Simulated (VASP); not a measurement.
# BaTaO3 (Pm-3m) in VASP: further runs, part 3 of 3

VASP 6.6.1. The steps go on from the part before.

## (6) Single point, PBEsol+D3(BJ)

Input file INCAR:

```
SYSTEM = BaTaO3
PREC     = Accurate       ! precision mode
ENCUT    = 600            ! plane-wave cutoff, eV
EDIFF    = 1E-6           ! SCF threshold, eV
ISMEAR   = 1              ! smearing method
SIGMA    = 0.15           ! smearing width, eV
LREAL    = .FALSE.        ! projectors in reciprocal space
LASPH    = .TRUE.         ! aspherical terms in the spheres
NELM     = 120            ! most SCF steps
ALGO     = Normal         ! electronic algorithm
ISIF     = 2              ! what is computed and relaxed
LWAVE    = .FALSE.        ! write WAVECAR
LCHARG   = .TRUE.         ! write CHGCAR
GGA      = PS             ! functional
IVDW     = 12             ! dispersion correction
LELF     = .TRUE.         ! ELF
LVHAR    = .TRUE.       
NBANDS   = 28             ! bands
GGA_COMPAT= .FALSE.
```

Input file KPOINTS:

```
regular mesh
0
G
  6 6 6
  0 0 0
```

Input file POSCAR:

```
BaTaO3
1.0
    4.1308460000      0.0000000000      0.0000000000
    0.0000000000      4.1308460000      0.0000000000
    0.0000000000      0.0000000000      4.1308460000
Ba Ta O
1 1 3
Direct
    0.0000000000      0.0000000000      0.0000000000
    0.5000000000      0.5000000000      0.5000000000
    0.0000000000      0.5000000000      0.5000000000
    0.5000000000      0.0000000000      0.5000000000
    0.5000000000      0.5000000000      0.0000000000
```

Potentials or basis: VASP PAW PBE potentials, release 64 (Ba_sv, Ta_pv, O).

The run is started by

```console
> cat potpaw_PBE.64/Ba_sv/POTCAR potpaw_PBE.64/Ta_pv/POTCAR potpaw_PBE.64/O/POTCAR > POTCAR
> mpirun -np 1 vasp_std > vasp.out
```

It took 39 s on 1 thread of Intel Xeon Platinum 8375C at 2.90GHz (Ice Lake), shared host; peak memory 0.24 GiB.

Results (log left out):

```
Free energy                : -46.3265 eV
Pressure                   : -9.6 GPa
Band gap on the k mesh     : zero (an odd number of electrons rules out a gap without spin polarisation)
Dispersion energy per atom : -0.263 eV
```

Levels at points of the mesh, in eV from the Fermi level:
```
           k point  band 16  band 17  band 18  band 19  band 20  band 21  band 22  band 23
(0.00, 0.00, 0.00)    -4.80    -4.07    -4.07    -4.07    -1.14    -1.14    -1.14     1.11
(0.50, 0.00, 0.00)    -5.67    -5.53    -4.48    -4.48    -0.78     1.54     1.54     2.97
(0.50, 0.50, 0.00)    -5.18    -4.70    -4.70    -3.87     1.55     1.55     2.47     2.88
(0.50, 0.50, 0.50)    -6.42    -3.79    -3.79    -3.79     2.48     2.48     2.48     2.89
```

Caveat: three body term missing; the cell stands under tension; the PAW data sets were made with another functional, which shifts forces and pressure a little; spin-orbit coupling is left out, which moves the levels of the heavy elements; an odd number of electrons without spin polarisation forces a metal; a magnetic or distorted state may lie lower.

## (7) Single point, PBEsol+D3(BJ)

Input file INCAR:

```
SYSTEM = BaTaO3
PREC = Accurate
ENCUT = 600
EDIFF = 1E-6
ISMEAR = 1
SIGMA = 0.15
LREAL = .FALSE.
LASPH = .TRUE.
NELM = 120
ALGO = Normal
ISIF = 2
LWAVE = .FALSE.
LCHARG = .FALSE.
GGA = PS
IVDW = 12
NBANDS = 28
GGA_COMPAT = .FALSE.
```

Input file KPOINTS:

```
regular mesh
0
G
  7 7 7
  0 0 0
```

POSCAR is that of step 6.

The run is started by

```console
> cat potpaw_PBE.64/Ba_sv/POTCAR potpaw_PBE.64/Ta_pv/POTCAR potpaw_PBE.64/O/POTCAR > POTCAR
> mpirun -np 1 vasp_std > vasp.out
```

Wall time 36 s (1 thread of Intel Xeon Platinum 8375C at 2.90GHz (Ice Lake), shared host); peak memory 0.24 GiB.

The run converged. Its results:

| Quantity | Value |
| --- | --- |
| Free energy | -46.3578 eV |
| Pressure | -9.7 GPa |
| Band gap on the k mesh | zero (an odd number of electrons rules out a gap without spin polarisation) |
| Dispersion energy per atom | -0.263 eV |

Levels at points of the mesh, in eV from the Fermi level:
| k point | band 15 | band 16 | band 17 | band 18 | band 19 | band 20 | band 21 | band 22 | band 23 | band 24 |
| --- | --- | --- | --- | --- | --- | --- | --- | --- | --- | --- |
| (0.00, 0.00, 0.00) | -4.83 | -4.83 | -4.09 | -4.09 | -4.09 | -1.16 | -1.16 | -1.16 | 1.09 | 1.09 |

Caveat: three body term missing; the cell stands under tension; the PAW data sets were made with another functional, which shifts forces and pressure a little; spin-orbit coupling is left out, which moves the levels of the heavy elements; an odd number of electrons without spin polarisation forces a metal; a magnetic or distorted state may lie lower.

## (8) The runs side by side

| k mesh | gap on the mesh (eV) | pressure (GPa) |
| --- | --- | --- |
| 2 × 2 × 2 | none | -9.6 |
| 3 × 3 × 3 | none | -9.1 |
| 4 × 4 × 4 | none | -9.0 |
| 5 × 5 × 5 | none | -9.3 |
| 6 × 6 × 6 | none | -9.6 |
| 7 × 7 × 7 | none | -9.7 |

Alike in all rows: task single point; level PBEsol+D3(BJ); potentials or basis VASP PAW PBE potentials, release 64 (Ba_sv, Ta_pv, O); no spin polarisation; cell as given; cutoff (eV) 600; smearing methfessel-paxton 0.15 eV.

Caveats: some runs use coarse meshes; three body term missing; the PAW data sets were made with another functional, which shifts forces and pressure a little; spin-orbit coupling is left out, which moves the levels of the heavy elements; an odd number of electrons without spin polarisation forces a metal; a magnetic or distorted state may lie lower; the cell stands under tension (at least some runs).

Total energies depend on the potentials used, so only differences within one code and one set of settings carry meaning.
